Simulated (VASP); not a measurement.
# TcN2 (Fm-3m) in VASP: single point with PBEsol

Aim: the single point of TcN2 with PBEsol.

All numbers are computed with VASP 6.6.1; they aren't measurements. Logs are shortened: lines on timing, memory, paths and dates and some standing lists are left out, and cuts for length are marked.

### 1 The cell of the first run

Symmetry: Fm-3m, No. 225, cubic system. The conventional cell has a = 4.813 Å, b = 4.813 Å, c = 4.813 Å, α = 90.00°, β = 90.00°, γ = 90.00°. Within 2.8 Å of Tc (site symmetry m-3m) lie 8 N at 2.08 Å. N (site symmetry -43m) has 4 Tc at 2.08 Å and 6 N at 2.41 Å within 2.8 Å.

### 2 Single point, PBEsol, collinear spin

INCAR reads:

```
SYSTEM = TcN2
PREC = Accurate ; ENCUT = 520
EDIFF = 1E-6 ; ISMEAR = 0
SIGMA = 0.15 ; LREAL = .FALSE.
LASPH = .TRUE. ; NELM = 150
ALGO = Normal ; ISIF = 2
LWAVE = .FALSE. ; LCHARG = .TRUE.
ISPIN = 2 ; MAGMOM = -0.16 0 0
LORBIT = 11 ; LMAXMIX = 4
GGA = PS ; LELF = .TRUE.
LVHAR = .TRUE. ; NBANDS = 22
```

KPOINTS reads:

```
regular mesh
0
G
  16 16 16
  0 0 0
```

POSCAR reads:

```
TcN2
1.0
    0.0000000000      2.4064323475      2.4064323475
    2.4064323475      0.0000000000      2.4064323475
    2.4064323475      2.4064323475      0.0000000000
Tc N
1 2
Direct
    0.0000000000      0.0000000000      0.0000000000
    0.7500000000      0.7500000000      0.7500000000
    0.2500000000      0.2500000000      0.2500000000
```

Potentials or basis: VASP PAW PBE potentials, release 64 (Tc_pv, N).

On the command line:

```console
$ cat potpaw_PBE.64/Tc_pv/POTCAR potpaw_PBE.64/N/POTCAR > POTCAR
$ mpirun -np 1 vasp_std > vasp.out
```

OUTCAR:

```text
SYSTEM = TcN2
   PREC = Accurate
   ENCUT = 520
   EDIFF = 1E-6
   ISMEAR = 0
   LREAL = .FALSE.
   LASPH = .TRUE.
   NELM = 150
   ISIF = 2
   ISPIN = 2
   LORBIT = 11
   GGA = PS

 ion  position               nearest neighbor table
   1  0.000  0.000  0.000-   2 2.08   2 2.08   2 2.08   2 2.08   3 2.08   3 2.08   3 2.08   3 2.08

   2  0.750  0.750  0.750-   1 2.08   1 2.08   1 2.08   1 2.08
   3  0.250  0.250  0.250-   1 2.08   1 2.08   1 2.08   1 2.08

  LATTYP: Found a face centered cubic cell.
 ALAT       =     4.8128646950

  Lattice vectors:

 A1 = (   0.0000000000,   2.4064323475,   2.4064323475)
 A2 = (   2.4064323475,   0.0000000000,   2.4064323475)
 A3 = (   2.4064323475,   2.4064323475,   0.0000000000)

Analysis of symmetry for initial positions (statically):
=====================================================================
 Subroutine PRICEL returns:
 Original cell was already a primitive cell.

 Routine SETGRP: Setting up the symmetry group for a
 face centered cubic supercell.

 Subroutine GETGRP returns: Found 48 space group operations
 (whereof 48 operations were pure point group operations)
 out of a pool of 48 trial point group operations.

The static configuration has the point symmetry O_h .

Analysis of symmetry for dynamics (positions and initial velocities):
=====================================================================
 Subroutine PRICEL returns:
 Original cell was already a primitive cell.

 Routine SETGRP: Setting up the symmetry group for a
 face centered cubic supercell.

 Subroutine GETGRP returns: Found 48 space group operations
 (whereof 48 operations were pure point group operations)
 out of a pool of 48 trial point group operations.

The dynamic configuration has the point symmetry O_h .

Analysis of structural, dynamic, and magnetic symmetry:
=====================================================================
 Subroutine PRICEL returns:
 Original cell was already a primitive cell.

 Routine SETGRP: Setting up the symmetry group for a
 face centered cubic supercell.

 Subroutine GETGRP returns: Found 48 space group operations
 (whereof 48 operations were pure point group operations)
 out of a pool of 48 trial point group operations.

The overall configuration has the point symmetry O_h .

 Subroutine INISYM returns: Found 48 space group operations
 (whereof 48 operations are pure point group operations),
 and found     1 'primitive' translations

----------------------------------------------------------------------------------------

[... 115 lines left out ...]
  volume/ion in A,a.u.               =       9.29        62.69
  Fermi-wavevector in a.u.,A,eV,Ry     =   1.535561  2.901790 32.081832  2.357948
  Thomas-Fermi vector in A             =   2.642332
   LORBIT       =     11    0 simple, 1 ext, 2 COOP (PROOUT), +10 PAW based schemes
   GGA     = PS    functional components
   LHFCALC =     F    Hartree Fock is set to
   AEXX    =    0.0000 exact exchange contribution
   IVDW    =     0    specifies the selected vdW correction
   LEPSILON=     F    determine dielectric tensor
   LRPA    =     F    only Hartree local field effects (RPA)
 spin polarized calculation
 Gauss-broadening in eV      SIGMA  =   0.15
  energy-cutoff  :      520.00
  volume of cell :       27.87
 maximum number of plane-waves:       763
 NGX is ok and might be reduce to    28
   NGX = 13   NGY = 13   NGZ = 13

 number of electron      23.0000003 magnetization      -0.0268696

 Free energy of the ion-electron system (eV)
  ---------------------------------------------------
  ext. energy  EPLUGINS =         0.00000000
  ---------------------------------------------------
  free energy    TOTEN  =       -26.58525029 eV

  energy without entropy =      -26.55194581  energy(sigma->0) =      -26.56859805

 E-fermi :   9.5059     XC(G=0): -13.2791

 val. band max:        9.5036857637   @ k =  -0.4375   0.1250   0.0000
 cond. band min:       9.5089961517   @ k =  -0.4375   0.2500   0.0625
 fundamental gap:      0.0053103881
 Fermi energy:         9.5058710162

 spin component 1

 k-point     1 :       0.0000    0.0000    0.0000
  band No.  band energies     occupation
      1     -30.0480      1.00000
      2     -30.0480      1.00000
      3     -30.0480      1.00000
      4      -7.8479      1.00000
      5      -1.5864      1.00000
      6       2.0662      1.00000
[... 589 lines left out ...]
     21      30.7445      0.00000
     22      31.0703      0.00000

 [... further k-points ...]

 spin component 2

 k-point     1 :       0.0000    0.0000    0.0000
  band No.  band energies     occupation
      1     -30.0683      1.00000
      2     -30.0683      1.00000
      3     -30.0683      1.00000
      4      -7.8486      1.00000
      5      -1.5848      1.00000
      6       2.0610      1.00000
[... 589 lines left out ...]
     21      30.7368      0.00000
     22      31.0625      0.00000

 [... further k-points ...]
[... 5 lines left out ...]
  --------------------------------------------------------------------------------------
  -------------------------------------------------------------------------------------
  Total       -0.1371111     -0.1371111     -0.1371111     -0.0000000      0.0000000     -0.0000000
  in kB       -7.8819232     -7.8819232     -7.8819232     -0.0000000      0.0000000     -0.0000000
  external PRESSURE =      -7.8819232 kB  Pullay stress =       0.0000000 kB

 VOLUME and BASIS-vectors are now :
 -----------------------------------------------------------------------------
  energy-cutoff  :      520.00
  volume of cell :       27.87
      direct lattice vectors                 reciprocal lattice vectors
     0.000000000  2.406432348  2.406432348    -0.207776462  0.207776462  0.207776462
     2.406432348  0.000000000  2.406432348     0.207776462 -0.207776462  0.207776462
     2.406432348  2.406432348  0.000000000     0.207776462  0.207776462 -0.207776462

 POSITION                                       TOTAL-FORCE (eV/Angst)
 -----------------------------------------------------------------------------------
      0.00000      0.00000      0.00000        -0.000000     -0.000000     -0.000000
      3.60965      3.60965      3.60965        -0.000000     -0.000000      0.000000
      1.20322      1.20322      1.20322         0.000000      0.000000     -0.000000
 -----------------------------------------------------------------------------------
    total drift:                               -0.000000     -0.000000      0.000000

  FREE ENERGIE OF THE ION-ELECTRON SYSTEM (eV)
  ---------------------------------------------------
  free  energy   TOTEN  =       -26.5852502939 eV

  energy  without entropy=      -26.5519458112  energy(sigma->0) =      -26.56859805

 total charge

# of ion       s       p       d       tot
------------------------------------------
    1        0.432   6.628   5.019  12.079
    2        1.293   2.353   0.000   3.646
    3        1.293   2.353   0.000   3.646
--------------------------------------------------
tot          3.019  11.333   5.019  19.371

 magnetization (x)

# of ion       s       p       d       tot
------------------------------------------
    1       -0.001  -0.001  -0.026  -0.027
    2        0.000   0.001   0.000   0.001
    3        0.000   0.001   0.000   0.001
--------------------------------------------------
tot         -0.001   0.001  -0.026  -0.025
```

It took 88 s on 1 thread of Intel Xeon 6975P-C (Granite Rapids), shared host; peak memory 0.27 GiB.

Results:

```
Free energy                                           : -26.5853 eV
Pressure                                              : -0.8 GPa
Net moment                                            : -0.03 μB per cell
Site moments                                          : Tc -0.03; N +0.00 μB
Valence electrons inside the program's atomic spheres : Tc 12.08; N 3.65
```

Caveat: the PAW data sets were made with another functional, which shifts forces and pressure a little.
